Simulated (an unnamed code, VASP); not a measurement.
# SnS: VASP beside the unnamed code

One calculation is typed for both programs; each brings its own data sets and cutoff. How far apart do they land?

Main program and level: unnamed code; plane waves, with VASP 6.6.1 beside it; single point at LDA.

## (1) The structure

It takes space group Pnma (No. 62, orthorhombic). The conventional cell has a = 11.200 Å, b = 3.987 Å, c = 4.334 Å, α = 90.00°, β = 90.00°, γ = 90.00°. Nearest to Sn lie 3 S at 2.63 to 2.67 Å. S has 3 Sn at 2.63 to 2.67 Å nearest. Farther neighbours and most contacts between anions are not listed.

## (2) the unnamed code: single point, LDA

The unnamed code runs on its default PAW (the set named soft_2) files.

A single point gives forces, pressure and levels at one fixed geometry, so differences don't come from the geometry; what else differs is listed under the comparison.

input.yaml

```yaml
crystal:
  lattice:
    - [11.2, 0.0, 0.0]
    - [0.0, 3.987, 0.0]
    - [0.0, 0.0, 4.334]
  atoms:
    - { symbol: Sn, position: [0.8806, 0.75, 0.8802] }
    - { symbol: Sn, position: [0.6194, 0.25, 0.3802] }
    - { symbol: Sn, position: [0.3806, 0.75, 0.6198] }
    - { symbol: Sn, position: [0.1194, 0.25, 0.1198] }
    - { symbol: S, position: [0.1492, 0.75, 0.5207] }
    - { symbol: S, position: [0.3508, 0.25, 0.0207] }
    - { symbol: S, position: [0.6492, 0.75, 0.9793] }
    - { symbol: S, position: [0.8508, 0.25, 0.4793] }
hamiltonian:
  xc: lda
  pseudopotentials: { kind: paw }
kpoints:
  mp_grid: { grid: [3, 8, 7] }
scf:
  occupations: { method: gaussian, width: 0.01 }
  n_extra_bands: 6
output:
  forces: true
  stress: true
  eigenvalues: true
```

Started as:

```sh
> dft run input.yaml --threads 4 --pin off --max-ram 9216MiB --backend cpu --events-out ev --progress --plain --runs-dir out
```

Numbers of over 12 decimals in the logs are rounded to 6 here.

Log:

```text
scf.n_extra_bands = 6 over 40 filled bands (N_el = 80.0): the run solves 46 bands
Engine: dft, aarch64-unknown-linux-gnu
Pseudopotentials: kind: paw
Pseudopotential: Sn, paw, valence charge 14, recommended cutoff 420 eV (normal), Sn.paw
Pseudopotential: S, paw, valence charge 6, recommended cutoff 420 eV (normal), S.paw
Functional definition: SPW92
  exchange = slater_x
  correlation = pw_c
Crystal: 8 atoms, lattice volume = 193.532 Å³
Basis set: ecut = 420 eV, 3783 PW (Γ)
Bands: 46, of which v1, the nominal top of the filled ones, is band 40 counted from 1 (39 counted from 0)
Symmetry: 8 space group operations
Space group: Pnma (ITA 62), of the structure as read, at distance tolerance 5.8e-5 Å
k-points: 40 of 168
Non-local potential: Sn, projectors of the file, l = 0: 2, l = 1: 2, l = 2: 2, l = 3: 2
Non-local potential: S, projectors of the file, l = 0: 2, l = 1: 2, l = 2: 2
PAW form: soft (Blöchl's): semilocal exchange-correlation on the pseudo side does not see the compensation charge
PAW frozen core: Sn, regenerated for the run's functional, and the local potential with it (the file was generated under x = pbe(κ = 0.804, μ = 0.219515), c = pbe(β = 0.066725))
PAW frozen core: S, regenerated for the run's functional, and the local potential with it (the file was generated under x = pbe(κ = 0.804, μ = 0.219515), c = pbe(β = 0.066725))
PAW one-centre angular grid: Sn, 590 points (default); XC on 64 Gauss nodes
PAW one-centre angular grid: S, 110 points (default); XC on 64 Gauss nodes
Initial density: superposition of atomic densities (neutral atoms: chi_scale 0, normalization atom), corrected by the library's trained network
Initial wavefunctions: pseudopotential atomic-orbital guess
Functional: x = slater, c = lda
SCF iter   1: F=—  HF=-27000.069922 eV  |F-HF|=—  |Δ(HF+E_count)|=         —  Δρ=7.18e-3  dr2=1.31e-1  ethr=1.77e-3  ⟨swp⟩=7.5  Hψ=7699  notcnv=0
preconditioner: auto → Resta (q_TF=auto, 2.355 Å⁻¹)  ε∞=3.3  [insulator: Δε(μ)=0.813 eV  Ē_g=15.739 eV  σ=0.010 eV  W_gap=1.00  n_scr=48 (ndim 8)  ℏωp=23.9 eV  f_vac=0.000  D(μ)=0.00/eV (n_scr^D=0)  ε∞_Penn≈3.3]
SCF iter   2: F=—  HF=-27000.028522 eV  |F-HF|=—  |Δ(HF+E_count)|=   4.14e-2  Δρ=3.02e-3  dr2=1.14e-2  ethr=1.64e-4  ⟨swp⟩=2.2  Hψ=2653  notcnv=0  defer=66
SCF iter   3: F=—  HF=-27000.024269 eV  |F-HF|=—  |Δ(HF+E_count)|=   4.25e-3  Δρ=8.44e-4  dr2=1.17e-3  ethr=1.42e-5  ⟨swp⟩=2.0  Hψ=3548  notcnv=0  defer=66
SCF iter   4: F=—  HF=-27000.023904 eV  |F-HF|=—  |Δ(HF+E_count)|=   3.66e-4  Δρ=2.03e-4  dr2=5.82e-5  ethr=1.46e-6  ⟨swp⟩=2.0  Hψ=2396  notcnv=0  defer=66
SCF iter   5: F=—  HF=-27000.023892 eV  |F-HF|=—  |Δ(HF+E_count)|=   1.11e-5  Δρ=3.31e-5  dr2=1.76e-6  ethr=7.28e-8  ⟨swp⟩=2.3  Hψ=2589  notcnv=0  defer=66
SCF iter   6: F=-27000.023893 eV  HF=-27000.023893 eV  |F-HF|=4.68e-8  |Δ(HF+E_count)|=   1.70e-7  Δρ=5.53e-6  dr2=6.51e-8  ethr=1.25e-10  ⟨swp⟩=9.8  Hψ=9553  notcnv=0
SCF 1 converged in 6 iterations: F = -27000.023893 eV  dr2 = 6.51e-8
  greatest PAW one-centre occupation: 0.993 electrons in one spin orbital (limit 2), on the Sn atom at site 2 (counted from 0), in its partial waves of l = 2
SCF converged after 6 iterations
Free energy (F): -27000.023893 eV
Harris-Foulkes:  -27000.023893 eV  (|F-HF|=4.68e-8)
Internal energy: -27000.023893 eV  (E = F + TS)
E sigma→0 (E₀):  -27000.023893 eV
Fermi energy:    8.369703 eV
--- Per-component energies (eV) ---
  E_band       = -424.102047
  E_kinetic    = 1173.069009
  E_local      = -4325.606276  (includes V_loc(G=0)·N_el)
  E_nonlocal   = 5.162378
  E_hartree    = 2447.738530
  E_xc         = -1902.760895
  E_vxc        = -746.508080  (∫ρ·V_xc dr)
  E_paw        = -18244.468375  (= ΣΔE_a)
  E_vpaw       = -1425.694018  (= ΣTr[D̂ρ^β])
  E_aug_tail   = 0.000005  (compensation charges beyond the density's cutoff)
  E_ewald      = -6155.470652
  E_core_change = 2.312383  (= ΣΔE_core)
  E_smearing   = -0.000000  (= −TS)
  E_closure    = 0.000000  (closes the sum)
  Σ components = -27000.023893   (vs F -27000.023893, Δ=0.00e0)
--- Forces (eV/Å), atoms counted from 1 ---
  atom   1  Sn    -0.04463331     0.00000000    -0.04499676
  atom   2  Sn     0.04463331     0.00000000    -0.04499676
  atom   3  Sn    -0.04463331     0.00000000     0.04499676
  atom   4  Sn     0.04463331     0.00000000     0.04499676
  atom   5  S     -0.01472089     0.00000000    -0.02758892
  atom   6  S      0.01472089     0.00000000    -0.02758892
  atom   7  S     -0.01472089     0.00000000     0.02758892
  atom   8  S      0.01472089     0.00000000     0.02758892
  max |Σ_I F_I| component: 8.67e-18 eV/Å
--- Stress (GPa, compression-positive) ---
       -2.195833       0.000000       0.000000
        0.000000      -2.438046       0.000000
        0.000000       0.000000      -2.462648
  P = ⅓ Tr σ = -2.3655 GPa (-23.655 kbar)
--- Band table (eV; the first three rows and the last of 40) ---
  k-point 0: bands = [... 36 lower, 6.1091, 6.7572, 7.1927, 7.4338, 8.8107, 10.8186, 10.8522, 10.9154, ... 2 higher]
  k-point 1: bands = [... 36 lower, 6.1368, 6.9360, 7.1535, 7.4443, 8.9256, 10.1615, 10.9028, 11.0544, ... 2 higher]
  k-point 2: bands = [... 36 lower, 6.5619, 7.0895, 7.3699, 7.7880, 9.1747, 9.4302, 10.0743, 10.3238, ... 2 higher]
  k-point 39: bands = [... 36 lower, 6.0015, 6.0015, 6.5051, 6.5051, 10.4277, 10.4277, 10.8082, 10.8082, ... 2 higher]
```

The job ended after 6.6 s (4 threads of Arm Neoverse V1, shared host; peak memory 0.66 GiB).

The run ends at a pressure of -2.37 GPa, with forces up to 0.063 eV/Å.

## (3) VASP: single point, LDA

The same cell, functional (in two slightly different forms), mesh and smearing now go to VASP, with its own data sets and cutoff.

Lines of VASP's logs that name or quote its potential files are left out.

INCAR

```
SYSTEM = SnS
PREC = Accurate
ENCUT = 400
EDIFF = 1E-07
NELM = 100
ISMEAR = 0
SIGMA = 0.01
LREAL = .FALSE.
ALGO = Normal
GGA = CA
NBANDS = 49
LORBIT = 11
LWAVE = .FALSE.
LCHARG = .FALSE.
KPAR = 4
```

POSCAR

```
SnS
1.0
   11.2000000000      0.0000000000      0.0000000000
    0.0000000000      3.9870000000      0.0000000000
    0.0000000000      0.0000000000      4.3340000000
Sn S
4 4
Direct
    0.8806000000      0.7500000000      0.8802000000
    0.6194000000      0.2500000000      0.3802000000
    0.3806000000      0.7500000000      0.6198000000
    0.1194000000      0.2500000000      0.1198000000
    0.1492000000      0.7500000000      0.5207000000
    0.3508000000      0.2500000000      0.0207000000
    0.6492000000      0.7500000000      0.9793000000
    0.8508000000      0.2500000000      0.4793000000
```

KPOINTS

```
Automatic mesh
0
Gamma
3 8 7
0 0 0
```

PAW data sets: Sn_d and S (PBE family, release 64).

Started as:

```sh
> mpirun -np 4 vasp_std
```

Log:

```text
[banner, memory and clock lines left out]
running    4 mpi-ranks, on    1 nodes
 distrk:  each k-point on    1 cores,    4 groups
 distr:  one band on    1 cores,    1 groups

 POSCAR found type information on POSCAR SnS
 POSCAR found :  2 types and       8 ions
|                                                                             |
|               ----> ADVICE to this user running VASP <----                  |
|                                                                             |
|     You enforced a specific xc type in the INCAR file but a different       |
|     [... a line on the potential file left out ...]
|     I HOPE YOU KNOW WHAT YOU ARE DOING!                                     |
|                                                                             |

 LDA part: xc-table for (Slater(with rela. corr.)+CA(PZ))
 , standard interpolation
 POSCAR, INCAR and KPOINTS ok, starting setup
 FFT: planning ... GRIDC
 FFT: planning ... GRID_SOFT
 FFT: planning ... GRID
 WAVECAR not read
 entering main loop
       N       E                     dE             d eps       ncg     rms          rms(c)
DAV:   1     0.819182038839E+03    0.81918E+03   -0.32032E+04  4153   0.187E+03
DAV:   2     0.104293216228E+03   -0.71489E+03   -0.69359E+03  3928   0.546E+02
DAV:   3    -0.321496187818E+02   -0.13644E+03   -0.13006E+03  4755   0.198E+02
DAV:   4    -0.414773402977E+02   -0.93277E+01   -0.91838E+01  4674   0.535E+01
DAV:   5    -0.418335486424E+02   -0.35621E+00   -0.35535E+00  4709   0.109E+01    0.105E+01
DAV:   6    -0.406744782687E+02    0.11591E+01   -0.25282E+00  5562   0.909E+00    0.685E+00
DAV:   7    -0.406561831089E+02    0.18295E-01   -0.81284E-01  5166   0.359E+00    0.202E+00
DAV:   8    -0.406436516336E+02    0.12531E-01   -0.85556E-02  5495   0.181E+00    0.502E-01
DAV:   9    -0.406430552036E+02    0.59643E-03   -0.10005E-02  4775   0.544E-01    0.106E-01
DAV:  10    -0.406430722666E+02   -0.17063E-04   -0.82523E-04  5670   0.163E-01    0.697E-02
DAV:  11    -0.406430907590E+02   -0.18492E-04   -0.19446E-04  5351   0.734E-02    0.266E-02
DAV:  12    -0.406430807629E+02    0.99961E-05   -0.44598E-05  5392   0.406E-02    0.751E-03
DAV:  13    -0.406430811905E+02   -0.42760E-06   -0.37296E-06  4847   0.943E-03    0.247E-03
DAV:  14    -0.406430811789E+02    0.11658E-07   -0.25236E-07  3776   0.285E-03
   1 F= -.40643081E+02 E0= -.40643081E+02  d E =-.348299E-28
```

Parts of OUTCAR (step 3):

```text
ion  position               nearest neighbor table
   1  0.881  0.750  0.880-   7 2.63   8 2.67   8 2.67   4 3.49   4 3.49
   2  0.619  0.250  0.380-   8 2.63   7 2.67   7 2.67   3 3.49   3 3.49
   3  0.381  0.750  0.620-   5 2.63   6 2.67   6 2.67   2 3.49   2 3.49
   4  0.119  0.250  0.120-   6 2.63   5 2.67   5 2.67   1 3.49   1 3.49
   5  0.149  0.750  0.521-   3 2.63   4 2.67   4 2.67
   6  0.351  0.250  0.021-   4 2.63   3 2.67   3 2.67
   7  0.649  0.750  0.979-   1 2.63   2 2.67   2 2.67
   8  0.851  0.250  0.479-   2 2.63   1 2.67   1 2.67

  LATTYP: Found a simple orthorhombic cell.
 ALAT       =     3.9870000000
 B/A-ratio  =     1.0870328568
 C/A-ratio  =     2.8091296714

 Subroutine GETGRP returns: Found  8 space group operations
 (whereof  2 operations were pure point group operations)

The static configuration has the point symmetry S_2 .
 The point group associated with its full space group is D_2h.

 Found     40 irreducible k-points:

   k-points           NKPTS =     40   k-points in BZ     NKDIM =     40   number of bands    NBANDS=     49

   dimension x,y,z NGX =    80 NGY =   28 NGZ =   28
   dimension x,y,z NGXF=   160 NGYF=   56 NGZF=   56

   ENCUT  =  400.0 eV  29.40 Ry    5.42 a.u.  18.26  6.50  7.07*2*pi/ulx,y,z

   NELECT =      80.0000    total number of electrons

 k-points in reciprocal lattice and weights: Automatic mesh
   0.00000000  0.00000000  0.00000000       0.006
   0.33333333  0.00000000  0.00000000       0.012
   0.00000000  0.12500000  0.00000000       0.012
   0.33333333  0.12500000  0.00000000       0.024
   0.00000000  0.25000000  0.00000000       0.012
   0.33333333  0.25000000  0.00000000       0.024
   0.00000000  0.37500000  0.00000000       0.012
   0.33333333  0.37500000  0.00000000       0.024
   0.00000000  0.50000000  0.00000000       0.006
[...]
0.00000000  0.50000000  0.42857143       0.012
   0.33333333  0.50000000  0.42857143       0.024

 average (electrostatic) potential at core
       1-100.4242       2-100.4242       3-100.4242       4-100.4242       5 -85.2655
       6 -85.2655       7 -85.2655       8 -85.2655

 E-fermi :   5.9784

 k-point     1 :       0.0000    0.0000    0.0000
  band No.  band energies     occupation
    ...
     36       3.8224      2.00000
     37       4.0514      2.00000
     38       4.7260      2.00000
     39       5.1498      2.00000
     40       5.3951      2.00000
     41       6.7635      0.00000
     42       8.7727      0.00000
     43       8.8050      0.00000
     44       8.8685      0.00000
     45       9.2025      0.00000
    ...

 k-point     2 :       0.3333    0.0000    0.0000
  band No.  band energies     occupation
    ...
     36       3.6958      2.00000
     37       3.9400      2.00000
     38       3.9463      2.00000
     39       5.2444      2.00000
     40       5.3644      2.00000
     41       7.8438      0.00000
     42       8.5288      0.00000
     43       8.5845      0.00000
     44       8.9286      0.00000
     45       9.5696      0.00000
    ...

 k-point     3 :       0.0000    0.1250    0.0000
  band No.  band energies     occupation
    ...
     36       3.8670      2.00000
     37       4.0500      2.00000
     38       5.0331      2.00000
     39       5.1510      2.00000
     40       5.3386      2.00000
     41       6.8997      0.00000
     42       8.3596      0.00000
     43       8.9362      0.00000
     44       9.0064      0.00000
     45       9.1350      0.00000
    ...

  Total       -2.4685377     -2.7619086     -2.7586895      0.0000000      0.0000000      0.0000000
  in kB      -20.4360606    -22.8647636    -22.8381137      0.0000000      0.0000000      0.0000000
  external PRESSURE =     -22.0463126 kB  Pullay stress =       0.0000000 kB

  energy-cutoff  :      400.00
  volume of cell :      193.53
      direct lattice vectors                 reciprocal lattice vectors
    11.200000000  0.000000000  0.000000000     0.089285714  0.000000000  0.000000000
     0.000000000  3.987000000  0.000000000     0.000000000  0.250815149  0.000000000
     0.000000000  0.000000000  4.334000000     0.000000000  0.000000000  0.230733733

 POSITION                                       TOTAL-FORCE (eV/Angst)
 -----------------------------------------------------------------------------------
      9.86272      2.99025      3.81479        -0.015950     -0.000000     -0.023428
      6.93728      0.99675      1.64779         0.015950      0.000000     -0.023428
      4.26272      2.99025      2.68621        -0.015950     -0.000000      0.023428
      1.33728      0.99675      0.51921         0.015950      0.000000      0.023428
      1.67104      2.99025      2.25671        -0.025409     -0.000000     -0.011008
      3.92896      0.99675      0.08971         0.025409     -0.000000     -0.011008
      7.27104      2.99025      4.24429        -0.025409     -0.000000      0.011008
      9.52896      0.99675      2.07729         0.025409     -0.000000      0.011008
 -----------------------------------------------------------------------------------
    total drift:                                0.000000      0.000000      0.000000

  FREE ENERGIE OF THE ION-ELECTRON SYSTEM (eV)
  ---------------------------------------------------
  free  energy   TOTEN  =       -40.6430811789 eV

  energy  without entropy=      -40.6430811789  energy(sigma->0) =      -40.64308118

 total charge
# of ion       s       p       d       tot
------------------------------------------
    1        1.335   0.765  10.014  12.114
    2        1.335   0.765  10.014  12.114
    3        1.335   0.765  10.014  12.114
    4        1.335   0.765  10.014  12.114
    5        1.345   2.305   0.000   3.651
    6        1.345   2.305   0.000   3.651
    7        1.345   2.305   0.000   3.651
    8        1.345   2.305   0.000   3.651
--------------------------------------------------
tot         10.722  12.281  40.056  63.059

[... 3 further parts left out ...]
```

The gap is read on the k-mesh alone, so it is an upper bound where the band edges lie off the mesh. The PAW data sets were made with PBE, though LDA sets exist; this is a small mismatch.

## (4) Comparison

Known differences besides the potentials themselves: the two LDA forms differ slightly; the cutoff is 420 eV in the unnamed code and 400 eV in VASP; the unnamed code makes its cores anew for this functional, VASP keeps those of its PBE data sets; VASP's log shows a relativistic correction to its local exchange, the unnamed code's none. Total energies have different zeros and are not compared.

The two programs side by side:

```tsv
quantity	unnamed code	VASP	difference
pressure (GPa)	-2.37	-2.20	-0.16
gap on the k mesh (eV)	0.882	0.860	+0.022
```

At this near-relaxed geometry the largest component of a force difference is 29 meV/Å. A gap on the mesh is an upper bound, since the band edges may lie between its points.

## (5) Other set-ups

Further runs change the set-up of one program: the unnamed code's method, potentials or start, or VASP's data sets, cutoff or form of LDA. The table gives the unnamed code less VASP for each quantity, since a change that brings one quantity closer may part another.

```tsv
run	r.m.s. force difference (meV/Å)	pressure (GPa)	gap on the k mesh (eV)
as above	17	-0.16	0.022
cores kept as stored	14	-0.11	0.017
The unnamed code's all-electron LAPW method	17	-0.16	0.021
The unnamed code's larger PAW set (cutoff 770 eV)	17	-0.16	0.022
norm-conserving potentials (cutoff 980 eV)	5.7	-0.053	0.011
```

Wall times of the further runs, in the table's order: the unnamed code 6.6 s, the unnamed code 48 s, the unnamed code 26 s and the unnamed code 20 s, on 4 threads of Arm Neoverse V1, shared host.

## (6) Results

```json
{
  "r.m.s. force difference (single point, LDA)": "17 meV/Å"
}
```

The r.m.s. force difference is 17 meV/Å (single point, LDA), beyond the 12 meV/Å picked in this series as the mark of a large difference. Single point, LDA, cores kept as stored: the difference in pressure goes from -0.16 to -0.11 GPa. Single point, LDA, norm-conserving potentials (cutoff 980 eV): r.m.s. force difference goes from 17 to 5.7 meV/Å; the difference in pressure goes from -0.16 to -0.053 GPa; the difference in gap on the k mesh goes from 0.022 to 0.011 eV. Such differences can come from data sets, numerical settings and the points named under the comparisons, not from the functional's error against experiment.

[Lines on the potential files, build, host, timing and source positions are cut from VASP's logs without a mark.]

[Logs are printed without paths, hosts, clocks, repeated set-up lines and the standing remarks that a program may print on its own settings, such as how far it seeks lower states.]

[Hosts, paths, dates, database ids (printed as entryN), source tags and the programs' standing remarks are cut or masked in the printed files.]

[VASP's PBE data sets in a run with another functional are called a small mismatch above; for pressures it isn't always small: they can move by 1 GPa and more.]
